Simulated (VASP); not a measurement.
# ScF3 (R32) in VASP: a series of runs

The runs below take ScF3 through electric field gradients, with r2SCAN.

Everything below comes from runs of VASP 6.6.1. Logs are shortened: lines on timing, memory, paths and dates and some standing lists are left out, and cuts for length are marked.

## (1) The cell of the first run

It takes space group R32 (No. 155, trigonal). Conventional cell: a = 5.714 Å, b = 5.714 Å, c = 6.993 Å, α = 90.00°, β = 90.00°, γ = 120.00°. Within 2.7 Å of Sc (site symmetry 32) lie 6 F at 2.02 Å. F (site symmetry 2) has 2 Sc at 2.02 Å within 2.7 Å.

## (2) Electric field gradients, r2SCAN

Contents of POSCAR:

```
ScF3
1.0
    2.8568377683      1.6493960546      2.3311475933
   -2.8568377683      1.6493960546      2.3311475933
    0.0000000000     -3.2987921091      2.3311475933
Sc F
1 3
Direct
    0.0000000000      0.0000000000      0.0000000000
    0.5000000000      0.0019302500      0.9980697500
    0.0019302500      0.9980697500      0.5000000000
    0.9980697500      0.5000000000      0.0019302500
```

Contents of INCAR.step1:

```
SYSTEM = ScF3
PREC = Accurate ; ENCUT = 520
ISMEAR = -1 ; SIGMA = 0.01
LREAL = .False. ; LASPH = .True.
NELM = 100 ; NBANDS = 24
GGA = PE ; ALGO = Normal
EDIFF = 1E-4 ; LWAVE = .True.
LCHARG = .False.
```

Contents of INCAR.step2:

```
SYSTEM = ScF3
PREC = Accurate ; ENCUT = 520
EDIFF = 1E-8 ; ISMEAR = -1
SIGMA = 0.01 ; LREAL = .False.
LASPH = .True. ; NELM = 100
ALGO = Normal ; ISIF = 2
LWAVE = .False. ; LCHARG = .False.
METAGGA = R2SCAN ; LMIXTAU = .True.
LEFG = .True. ; NBANDS = 24
ISTART = 1
```

Contents of KPOINTS:

```
Automatic mesh
0
Gamma
  8 8 8
  0 0 0
```

Potentials or basis: VASP PAW PBE potentials, release 64 (Sc_sv, F).

The run is started by

```console
$ cat potpaw_PBE.64/Sc_sv/POTCAR potpaw_PBE.64/F/POTCAR > POTCAR
$ cp INCAR.step1 INCAR
$ mpirun -np 1 vasp_std > vasp.out
$ cp INCAR.step2 INCAR
$ mpirun -np 1 vasp_std > vasp.out
```

OUTCAR:

```text
SYSTEM = ScF3
   PREC = Accurate
   ENCUT = 520
   EDIFF = 1E-8
   ISMEAR = -1
   LREAL = .False.
   LASPH = .True.
   NELM = 100
   ISIF = 2
   METAGGA = R2SCAN
   ISTART = 1

 ion  position               nearest neighbor table
   1  0.000  0.000  0.000-   3 2.02   3 2.02   4 2.02   2 2.02   4 2.02   2 2.02
   2  0.500  0.002  0.998-   1 2.02   1 2.02
   3  0.002  0.998  0.500-   1 2.02   1 2.02
   4  0.998  0.500  0.002-   1 2.02   1 2.02

  LATTYP: Found a trigonal (rhomboedric) cell.
 ALAT       =     4.0393413425
 COS(alpha) =    -0.0004146526

  Lattice vectors:

 A1 = (   2.8568377683,   1.6493960546,   2.3311475933)
 A2 = (  -2.8568377683,   1.6493960546,   2.3311475933)
 A3 = (   0.0000000000,  -3.2987921091,   2.3311475933)

Analysis of symmetry for initial positions (statically):
=====================================================================
 Subroutine PRICEL returns:
 Original cell was already a primitive cell.

 Routine SETGRP: Setting up the symmetry group for a
 trigonal (rhombohedral) supercell.

 Subroutine GETGRP returns: Found  6 space group operations
 (whereof  6 operations were pure point group operations)
 out of a pool of 12 trial point group operations.

The static configuration has the point symmetry D_3 .

Analysis of symmetry for dynamics (positions and initial velocities):
=====================================================================
 Subroutine PRICEL returns:
 Original cell was already a primitive cell.

 Routine SETGRP: Setting up the symmetry group for a
 trigonal (rhombohedral) supercell.

 Subroutine GETGRP returns: Found  6 space group operations
 (whereof  6 operations were pure point group operations)
 out of a pool of 12 trial point group operations.

The dynamic configuration has the point symmetry D_3 .

 Subroutine INISYM returns: Found  6 space group operations
 (whereof  6 operations are pure point group operations),
 and found     1 'primitive' translations

----------------------------------------------------------------------------------------

                                     Primitive cell

[... 136 lines left out ...]
  ---------------------------------------------------
  free energy    TOTEN  =       -37.63081609 eV

  energy without entropy =      -37.63081609  energy(sigma->0) =      -37.63081609

 E-fermi :  -3.8155     XC(G=0):  -8.5613

 val. band max:       -4.1604320620   @ k =   0.5000   0.5000   0.5000
 cond. band min:       2.8161158015   @ k =   0.0000   0.0000   0.0000
 fundamental gap:      6.9765478634
 Fermi energy:        -3.8155140889

 k-point     1 :       0.0000    0.0000    0.0000
  band No.  band energies     occupation
      1     -51.8452      2.00000
      2     -29.5260      2.00000
      3     -29.5259      2.00000
      4     -29.5259      2.00000
      5     -25.3190      2.00000
      6     -25.0708      2.00000
[... 637 lines left out ...]
     23       9.2507      0.00000
     24      12.8354      0.00000

 [... further k-points ...]

------------------------ aborting loop because EDIFF is reached ----------------------------------------

  FORCE on cell =-STRESS in cart. coord.  units (eV):
  Direction    XX          YY          ZZ          XY          YZ          ZX
  --------------------------------------------------------------------------------------
  -------------------------------------------------------------------------------------
  Total        0.0599915      0.0599915      0.0708036      0.0000000      0.0000000      0.0000000
  in kB        1.4583742      1.4583742      1.7212113      0.0000000      0.0000000      0.0000000
  external PRESSURE =       1.5459866 kB  Pullay stress =       0.0000000 kB

 VOLUME and BASIS-vectors are now :
 -----------------------------------------------------------------------------
  energy-cutoff  :      520.00
  volume of cell :       65.91
      direct lattice vectors                 reciprocal lattice vectors
     2.856837768  1.649396055  2.331147593     0.175018689  0.101047087  0.142991089
    -2.856837768  1.649396055  2.331147593    -0.175018689  0.101047087  0.142991089
     0.000000000 -3.298792109  2.331147593     0.000000000 -0.202094174  0.142991089

 POSITION                                       TOTAL-FORCE (eV/Angst)
 -----------------------------------------------------------------------------------
      0.00000      0.00000      0.00000        -0.000000     -0.000000      0.000000
      1.42290     -2.46454      3.49672         0.006462     -0.011193      0.000000
     -2.84581      0.00000      3.49672        -0.012924     -0.000000     -0.000000
      1.42290      2.46454      3.49672         0.006462      0.011193      0.000000
 -----------------------------------------------------------------------------------
    total drift:                                0.000000      0.000000     -0.000000

  FREE ENERGIE OF THE ION-ELECTRON SYSTEM (eV)
  ---------------------------------------------------
  free  energy   TOTEN  =       -37.6308160948 eV

  energy  without entropy=      -37.6308160948  energy(sigma->0) =      -37.63081609

 Electric field gradients (V/A^2)
---------------------------------------------------------------------
 ion       V_xx      V_yy      V_zz      V_xy      V_xz      V_yz
---------------------------------------------------------------------
   1      -0.070    -0.070     0.139     0.000     0.000    -0.000
   2      14.402   -14.333    -0.069    24.885    35.117    20.275
   3     -28.700    28.769    -0.069    -0.000    -0.000   -40.550
   4      14.402   -14.333    -0.069   -24.885   -35.117    20.275
---------------------------------------------------------------------

 Electric field gradients after diagonalization (V/A^2)
 (convention: |V_zz| > |V_xx| > |V_yy|)
----------------------------------------------------------------------
 ion       V_xx      V_yy      V_zz     asymmetry (V_yy - V_xx)/ V_zz
----------------------------------------------------------------------
   1      -0.070    -0.070     0.139       0.000
   2     -28.700   -28.687    57.387       0.000
   3     -28.700   -28.687    57.387       0.000
   4     -28.700   -28.687    57.387       0.000
----------------------------------------------------------------------

           NMR quadrupolar parameters

 Cq : quadrupolar parameter    Cq=e*Q*V_zz/h
 eta: asymmetry parameters     (V_yy - V_xx)/ V_zz
 Q  : nuclear electric quadrupole moment in mb (millibarn)
----------------------------------------------------------------------
 ion       Cq(MHz)       eta       Q (mb)
----------------------------------------------------------------------
   1       0.000       0.000       1.000
   2       0.139       0.000       1.000
   3       0.139       0.000       1.000
   4       0.139       0.000       1.000
----------------------------------------------------------------------
```

OSZICAR.step1:

```text
N       E                     dE             d eps       ncg     rms          rms(c)
DAV:   1     0.394622410156E+03    0.39462E+03   -0.15374E+04  3128   0.136E+03
DAV:   2     0.273286803873E+01   -0.39189E+03   -0.36721E+03  3976   0.422E+02
DAV:   3    -0.313468619346E+02   -0.34080E+02   -0.33676E+02  4216   0.144E+02
DAV:   4    -0.322379128845E+02   -0.89105E+00   -0.89041E+00  3480   0.237E+01
DAV:   5    -0.322722150420E+02   -0.34302E-01   -0.34295E-01  4472   0.471E+00    0.160E+01
DAV:   6    -0.276126040996E+02    0.46596E+01   -0.13053E+01  4584   0.470E+01    0.682E+00
DAV:   7    -0.275663616146E+02    0.46242E-01   -0.88708E-01  3872   0.709E+00    0.397E+00
DAV:   8    -0.275457859358E+02    0.20576E-01   -0.28569E-01  4480   0.521E+00    0.834E-01
DAV:   9    -0.275564703085E+02   -0.10684E-01   -0.24942E-01  4448   0.358E+00    0.126E+00
DAV:  10    -0.275362775158E+02    0.20193E-01   -0.87066E-02  4392   0.277E+00    0.169E-01
DAV:  11    -0.275364251388E+02   -0.14762E-03   -0.26372E-03  4352   0.846E-01    0.114E-01
DAV:  12    -0.275362445401E+02    0.18060E-03   -0.21552E-04  2888   0.305E-01    0.718E-03
DAV:  13    -0.275362500580E+02   -0.55179E-05   -0.66329E-05  2536   0.684E-02
   1 F= -.27536250E+02 E0= -.27536250E+02  d E =-.399423E-15
```

It took 5.1 min on 1 thread of Intel Xeon Platinum 8375C at 2.90GHz (Ice Lake), shared host; peak memory 0.23 GiB.

Results:

```
Free energy                             : -37.6308 eV
Pressure                                : 0.2 GPa
Largest force                           : 0.013 eV/Å
Band gap on the k mesh                  : 6.98 eV (least direct gap 7.49 eV)
Largest electric field gradient by atom : Sc +0.1; F +57.4 V/Å²
```

Forces in eV/Å, atoms in the order of the input:
```
Sc   0.000  0.000  0.000
F    0.006 -0.011  0.000
F   -0.013  0.000  0.000
F    0.006  0.011  0.000
```

Levels at points of the mesh, in eV from the valence-band top:
```tsv
k point	band 12	band 13	band 14	band 15	band 16	band 17	band 18	band 19	band 20	band 21
(0.00, 0.00, 0.00)	-0.56	-0.56	-0.52	-0.52	-0.51	6.98	6.98	6.98	8.52	8.52
(0.50, 0.00, 0.00)	-1.09	-1.08	-0.67	-0.53	-0.52	7.01	7.81	7.81	8.55	9.83
(0.50, 0.50, 0.00)	-1.06	-1.06	-0.90	-0.90	0.00	7.84	7.85	8.45	9.21	11.30
(0.50, 0.50, 0.50)	-2.15	-2.15	0.00	0.00	0.00	8.49	8.49	8.49	11.30	11.30
```

Electric field gradients, principal values (V/Å²):
```tsv
atom	least	middle	greatest (by size)
1 Sc	-0.070	-0.070	0.139
2 F	-28.687	-28.700	57.387
3 F	-28.687	-28.700	57.387
4 F	-28.687	-28.700	57.387
```

Caveat: without QUAD_EFG the Cq values of the log hold for a quadrupole moment of 1 mb, not for the nuclei; the PAW data sets were made with another functional, which shifts forces and pressure a little.

(Part 1 of 2 ends here.)
